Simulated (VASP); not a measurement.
# TaRu (P4/mmm) in VASP: a series of runs, part 2 of 2

VASP 6.6.1. The steps go on from the part before.

**3. Single point, r2SCAN (strain +0.0525 x Voigt [1, 1, 0, 0, 0, 0])**

POSCAR reads:

```
TaRu
1.0
    3.3543175000      0.0000000000      0.0000000000
    0.0000000000      3.3543175000      0.0000000000
    0.0000000000      0.0000000000      3.1870000000
Ta Ru
1 1
Direct
    0.5000000000      0.5000000000      0.5000000000
    0.0000000000      0.0000000000      0.0000000000
```

INCAR.step1 reads:

```
ALGO     = Normal         # electronic algorithm
EDIFF    = 1E-4           # SCF threshold, eV
ENCUT    = 520            # plane-wave cutoff, eV
GGA      = PE             # functional
ISMEAR   = 0              # smearing method
LASPH    = True           # aspherical terms in the spheres
LCHARG   = False          # write CHGCAR
LREAL    = False          # projectors in reciprocal space
LWAVE    = True           # write WAVECAR
NBANDS   = 20             # bands
NELM     = 60             # most SCF steps
PREC     = Accurate       # precision mode
SIGMA    = 0.15           # smearing width, eV
```

INCAR.step2 reads:

```
ALGO     = Normal         # electronic algorithm
EDIFF    = 1E-6           # SCF threshold, eV
ENCUT    = 520            # plane-wave cutoff, eV
ISIF     = 2              # what is computed and relaxed
ISMEAR   = 0              # smearing method
ISTART   = 1            
LASPH    = True           # aspherical terms in the spheres
LCHARG   = False          # write CHGCAR
LMIXTAU  = True         
LREAL    = False          # projectors in reciprocal space
LWAVE    = False          # write WAVECAR
METAGGA  = R2SCAN         # meta-GGA
NBANDS   = 20             # bands
NELM     = 60             # most SCF steps
PREC     = Accurate       # precision mode
SIGMA    = 0.15           # smearing width, eV
```

KPOINTS reads:

```
k-points
0
Gamma
  16 16 16
```

Potentials or basis: VASP PAW PBE potentials, release 64 (Ta_pv, Ru_pv).

The run is started by

```console
$ cat potpaw_PBE.64/Ta_pv/POTCAR potpaw_PBE.64/Ru_pv/POTCAR > POTCAR
$ cp INCAR.step1 INCAR
$ mpirun -np 1 vasp_std > vasp.out
$ cp INCAR.step2 INCAR
$ mpirun -np 1 vasp_std > vasp.out
```

OUTCAR:

```text
EDIFF = 1E-6
   ENCUT = 520
   ISIF = 2
   ISMEAR = 0
   ISTART = 1
   LASPH = True
   LREAL = False
   METAGGA = R2SCAN
   NELM = 60
   PREC = Accurate

 ion  position               nearest neighbor table
   1  0.500  0.500  0.500-   2 2.86   2 2.86   2 2.86   2 2.86   2 2.86   2 2.86   2 2.86   2 2.86

   2  0.000  0.000  0.000-   1 2.86   1 2.86   1 2.86   1 2.86   1 2.86   1 2.86   1 2.86   1 2.86

  LATTYP: Found a simple tetragonal cell.
 ALAT       =     3.3543175000
 C/A-ratio  =     0.9501187648

  Lattice vectors:

 A1 = (   3.3543175000,   0.0000000000,   0.0000000000)
 A2 = (   0.0000000000,   3.3543175000,   0.0000000000)
 A3 = (   0.0000000000,   0.0000000000,   3.1870000000)

Analysis of symmetry for initial positions (statically):
=====================================================================
 Subroutine PRICEL returns:
 Original cell was already a primitive cell.

 Routine SETGRP: Setting up the symmetry group for a
 simple tetragonal supercell.

 Subroutine GETGRP returns: Found 16 space group operations
 (whereof 16 operations were pure point group operations)
 out of a pool of 16 trial point group operations.

The static configuration has the point symmetry D_4h.

Analysis of symmetry for dynamics (positions and initial velocities):
=====================================================================
 Subroutine PRICEL returns:
 Original cell was already a primitive cell.

 Routine SETGRP: Setting up the symmetry group for a
 simple tetragonal supercell.

 Subroutine GETGRP returns: Found 16 space group operations
 (whereof 16 operations were pure point group operations)
 out of a pool of 16 trial point group operations.

The dynamic configuration has the point symmetry D_4h.

 Subroutine INISYM returns: Found 16 space group operations
 (whereof 16 operations are pure point group operations),
 and found     1 'primitive' translations

[... 109 lines left out ...]
   ISMEAR =     0;   SIGMA  =   0.15  broadening in eV -4-tet -1-fermi 0-gaus
   EFERMI_NEDOS =   21; number of points for ismear=-14 and -15
   IALGO  =     38    algorithm
   IMIX   =      4    mixing-type and parameters
     AMIX     =   0.40;   BMIX     =  1.00
     AMIX_MAG =   1.60;   BMIX_MAG =  1.00
  volume/ion in A,a.u.               =      17.93       120.99
  Fermi-wavevector in a.u.,A,eV,Ry     =   1.451637  2.743196 28.670877  2.107250
  Thomas-Fermi vector in A             =   2.569111
   LORBIT       =      0    0 simple, 1 ext, 2 COOP (PROOUT), +10 PAW based schemes
   METAGGA = R2SCAN    functional components
   LHFCALC =     F    Hartree Fock is set to
   AEXX    =    0.0000 exact exchange contribution
   IVDW    =     0    specifies the selected vdW correction
   LEPSILON=     F    determine dielectric tensor
   LRPA    =     F    only Hartree local field effects (RPA)
 non-spin polarized calculation
 Gauss-broadening in eV      SIGMA  =   0.15
  energy-cutoff  :      520.00
  volume of cell :       35.86
 maximum number of plane-waves:       996
 NGX is ok and might be reduce to    28
   NGX = 13   NGY = 13   NGZ = 11

 number of electron      24.9999996 magnetization

 Free energy of the ion-electron system (eV)
  ---------------------------------------------------
  ext. energy  EPLUGINS =         0.00000000
  ---------------------------------------------------
  free energy    TOTEN  =       -74.26781969 eV

  energy without entropy =      -74.23389328  energy(sigma->0) =      -74.25085648

 E-fermi :   7.9249     XC(G=0): -13.7052

 val. band max:        7.9240251993   @ k =   0.1875   0.1250   0.4375
 cond. band min:       7.9273431113   @ k =   0.3750   0.2500   0.0000
 fundamental gap:      0.0033179120
 Fermi energy:         7.9248685108

 k-point     1 :       0.0000    0.0000    0.0000
  band No.  band energies     occupation
      1     -36.4446      2.00000
      2     -36.4446      2.00000
      3     -36.4230      2.00000
      4     -28.6587      2.00000
      5     -28.6587      2.00000
      6     -28.5975      2.00000
[... 541 lines left out ...]
     19      16.4496      0.00000
     20      17.6193      0.00000

 [... further k-points ...]

------------------------ aborting loop because EDIFF is reached ----------------------------------------

  FORCE on cell =-STRESS in cart. coord.  units (eV):
  Direction    XX          YY          ZZ          XY          YZ          ZX
  --------------------------------------------------------------------------------------
  -------------------------------------------------------------------------------------
  Total       -5.7388603     -5.7388603     -6.0228708      0.0000000     -0.0000000      0.0000000
  in kB     -256.4164215   -256.4164215   -269.1062149      0.0000000     -0.0000000      0.0000000
  external PRESSURE =    -260.6463526 kB  Pullay stress =       0.0000000 kB

 VOLUME and BASIS-vectors are now :
 -----------------------------------------------------------------------------
  energy-cutoff  :      520.00
  volume of cell :       35.86
      direct lattice vectors                 reciprocal lattice vectors
     3.354317500  0.000000000  0.000000000     0.298123240  0.000000000  0.000000000
     0.000000000  3.354317500  0.000000000     0.000000000  0.298123240  0.000000000
     0.000000000  0.000000000  3.187000000     0.000000000  0.000000000  0.313774710

 POSITION                                       TOTAL-FORCE (eV/Angst)
 -----------------------------------------------------------------------------------
      1.67716      1.67716      1.59350         0.000000      0.000000      0.000000
      0.00000      0.00000      0.00000         0.000000      0.000000      0.000000
 -----------------------------------------------------------------------------------
    total drift:                                0.000000      0.000000      0.000000

  FREE ENERGIE OF THE ION-ELECTRON SYSTEM (eV)
  ---------------------------------------------------
  free  energy   TOTEN  =       -74.2678196874 eV

  energy  without entropy=      -74.2338932751  energy(sigma->0) =      -74.25085648
```

OUTCAR.step1:

```text
EDIFF = 1E-4
   ENCUT = 520
   GGA = PE
   ISMEAR = 0
   LASPH = True
[... 775 lines left out ...]
 -----------------------------------------------------------------------------------
      1.67716      1.67716      1.59350         0.000000      0.000000      0.000000
      0.00000      0.00000      0.00000         0.000000      0.000000      0.000000
 -----------------------------------------------------------------------------------
    total drift:                                0.000000      0.000000      0.000000

  FREE ENERGIE OF THE ION-ELECTRON SYSTEM (eV)
  ---------------------------------------------------
  free  energy   TOTEN  =       -21.3214635963 eV

  energy  without entropy=      -21.2860674433  energy(sigma->0) =      -21.30376552
```

OSZICAR.step1:

```text
N       E                     dE             d eps       ncg     rms          rms(c)
DAV:   1     0.226008326522E+03    0.22601E+03   -0.14143E+04 16208   0.126E+03
DAV:   2    -0.171914371457E+02   -0.24320E+03   -0.23822E+03 17916   0.388E+02
DAV:   3    -0.226208840453E+02   -0.54294E+01   -0.53629E+01 19176   0.592E+01
DAV:   4    -0.226670858979E+02   -0.46202E-01   -0.46145E-01 19020   0.548E+00
DAV:   5    -0.226680822543E+02   -0.99636E-03   -0.99604E-03 20664   0.673E-01    0.136E+01
DAV:   6    -0.215587563171E+02    0.11093E+01   -0.16570E+00 17980   0.103E+01    0.576E+00
DAV:   7    -0.215535653030E+02    0.51910E-02   -0.25176E+00 18172   0.996E+00    0.386E+00
DAV:   8    -0.213238897805E+02    0.22968E+00   -0.10658E+00 18408   0.507E+00    0.703E-01
DAV:   9    -0.213214085380E+02    0.24812E-02   -0.18106E-02 18508   0.105E+00    0.135E-01
DAV:  10    -0.213214635963E+02   -0.55058E-04   -0.26636E-04 19140   0.126E-01
   1 F= -.21321464E+02 E0= -.21303766E+02  d E =-.353962E-01
```

It took 15 min on 1 thread of Oxide Virtual Turin-like, shared host; peak memory 0.36 GiB.

What came out:

- Free energy: -74.2678 eV
- Pressure: -26.1 GPa
- Band gap on the k mesh: zero (an odd number of electrons rules out a gap without spin polarisation)

Stress tensor (GPa, compression positive):
```
-25.64   0.00   0.00
  0.00 -25.64   0.00
  0.00   0.00 -26.91
```

Levels at points of the mesh, in eV from the Fermi level:
| k point | band 9 | band 10 | band 11 | band 12 | band 13 | band 14 | band 15 | band 16 | band 17 | band 18 |
| --- | --- | --- | --- | --- | --- | --- | --- | --- | --- | --- |
| (0.00, 0.00, 0.00) | -5.18 | -2.43 | -2.00 | -2.00 | 0.67 | 1.34 | 3.61 | 3.61 | 3.61 | 7.14 |
| (0.50, 0.00, 0.00) | -3.37 | -2.29 | -2.04 | -2.00 | -1.23 | -0.09 | 0.44 | 0.52 | 2.30 | 3.66 |
| (0.50, 0.50, 0.00) | -3.30 | -3.30 | -0.40 | -0.25 | -0.05 | -0.05 | 0.99 | 3.50 | 3.80 | 3.80 |
| (0.00, 0.00, 0.50) | -3.23 | -2.38 | -2.38 | -1.74 | -1.41 | -0.20 | -0.20 | 1.19 | 1.95 | 4.71 |
| (0.50, 0.00, 0.50) | -3.83 | -3.81 | -0.30 | 0.31 | 0.33 | 0.46 | 1.73 | 3.69 | 3.85 | 3.89 |
| (0.50, 0.50, 0.50) | -3.49 | -2.79 | -2.79 | -2.53 | -0.30 | -0.06 | 3.70 | 4.00 | 6.76 | 7.35 |

Caveat: the cell differs from its parent crystal (strain +0.0525 x Voigt [1, 1, 0, 0, 0, 0]); the cell stands under tension; the PAW data sets were made with another functional, which shifts forces and pressure a little; spin-orbit coupling is left out, which moves the levels of the heavy elements.

**4. Single point, r2SCAN (strain -0.0150 x Voigt [1, 1, 0, 0, 0, 0])**

POSCAR reads:

```
TaRu
1.0
    3.1391950000      0.0000000000      0.0000000000
    0.0000000000      3.1391950000      0.0000000000
    0.0000000000      0.0000000000      3.1870000000
Ta Ru
1 1
Direct
    0.5000000000      0.5000000000      0.5000000000
    0.0000000000      0.0000000000      0.0000000000
```

INCAR.step1 reads:

```
PREC = Accurate
ENCUT = 520
ISMEAR = 0
SIGMA = 0.15
LREAL = False
LASPH = True
NELM = 80
NBANDS = 20
GGA = PE
ALGO = Normal
EDIFF = 1E-4
LWAVE = True
LCHARG = False
```

INCAR.step2 reads:

```
PREC = Accurate
ENCUT = 520
EDIFF = 1E-6
ISMEAR = 0
SIGMA = 0.15
LREAL = False
LASPH = True
NELM = 80
ALGO = Normal
ISIF = 2
LWAVE = False
LCHARG = True
METAGGA = R2SCAN
LMIXTAU = True
LELF = True
LVHAR = True
NBANDS = 20
ISTART = 1
```

KPOINTS reads:

```
Automatic mesh
0
Gamma
  16 16 16
```

The run is started by

```console
$ cat potpaw_PBE.64/Ta_pv/POTCAR potpaw_PBE.64/Ru_pv/POTCAR > POTCAR
$ cp INCAR.step1 INCAR
$ mpirun -np 1 vasp_std > vasp.out
$ cp INCAR.step2 INCAR
$ mpirun -np 1 vasp_std > vasp.out
```

It took 13 min on 1 thread of Oxide Virtual Turin-like, shared host; peak memory 0.32 GiB.

Results (log left out):

| Item | Value |
| --- | --- |
| Free energy | -74.6471 eV |
| Pressure | 1.1 GPa |
| Band gap on the k mesh | zero (an odd number of electrons rules out a gap without spin polarisation) |

Stress tensor (GPa, compression positive):
```
-0.25  0.00  0.00
 0.00 -0.25  0.00
 0.00  0.00  3.74
```

Levels at points of the mesh, in eV from the Fermi level:
| k point | band 8 | band 9 | band 10 | band 11 | band 12 | band 13 | band 14 | band 15 | band 16 | band 17 |
| --- | --- | --- | --- | --- | --- | --- | --- | --- | --- | --- |
| (0.00, 0.00, 0.00) | -6.41 | -6.38 | -2.69 | -2.69 | -2.56 | 0.96 | 1.19 | 4.24 | 4.25 | 4.25 |
| (0.50, 0.00, 0.00) | -5.13 | -4.18 | -2.77 | -2.69 | -2.55 | -1.65 | -0.21 | -0.01 | 0.96 | 2.38 |
| (0.50, 0.50, 0.00) | -6.43 | -4.58 | -4.58 | -0.31 | 0.26 | 0.43 | 0.43 | 1.86 | 4.43 | 4.52 |
| (0.00, 0.00, 0.50) | -5.22 | -4.23 | -2.64 | -2.64 | -2.64 | -1.61 | 0.03 | 0.03 | 0.70 | 2.50 |
| (0.50, 0.00, 0.50) | -6.42 | -4.42 | -4.40 | -0.41 | 0.08 | 0.30 | 0.33 | 1.59 | 4.30 | 4.48 |
| (0.50, 0.50, 0.50) | -4.18 | -4.18 | -3.29 | -3.21 | -3.21 | -0.32 | -0.23 | 4.46 | 4.61 | 7.66 |

Caveat: the cell differs from its parent crystal (strain -0.0150 x Voigt [1, 1, 0, 0, 0, 0]); the PAW data sets were made with another functional, which shifts forces and pressure a little; spin-orbit coupling is left out, which moves the levels of the heavy elements.

**5. Summary**

```csv
cell,gap on the mesh (eV),pressure (GPa)
"a = 3.330, b = 3.330, c = 3.187 Å, 2 atoms",none,-23.9
"a = 3.354, b = 3.354, c = 3.187 Å, 2 atoms",none,-26.1
"a = 3.139, b = 3.139, c = 3.187 Å, 2 atoms",none,1.1
```

Alike in all rows: task single point; level r2SCAN; potentials or basis VASP PAW PBE potentials, release 64 (Ta_pv, Ru_pv); no spin polarisation; k mesh 16 × 16 × 16; cutoff (eV) 520; smearing gaussian 0.15 eV.

Caveats: the PAW data sets were made with another functional, which shifts forces and pressure a little; spin-orbit coupling is left out, which moves the levels of the heavy elements; the cell stands under tension (at least some runs).

Total energies depend on the potentials used, so only differences within one code and one set of settings carry meaning.
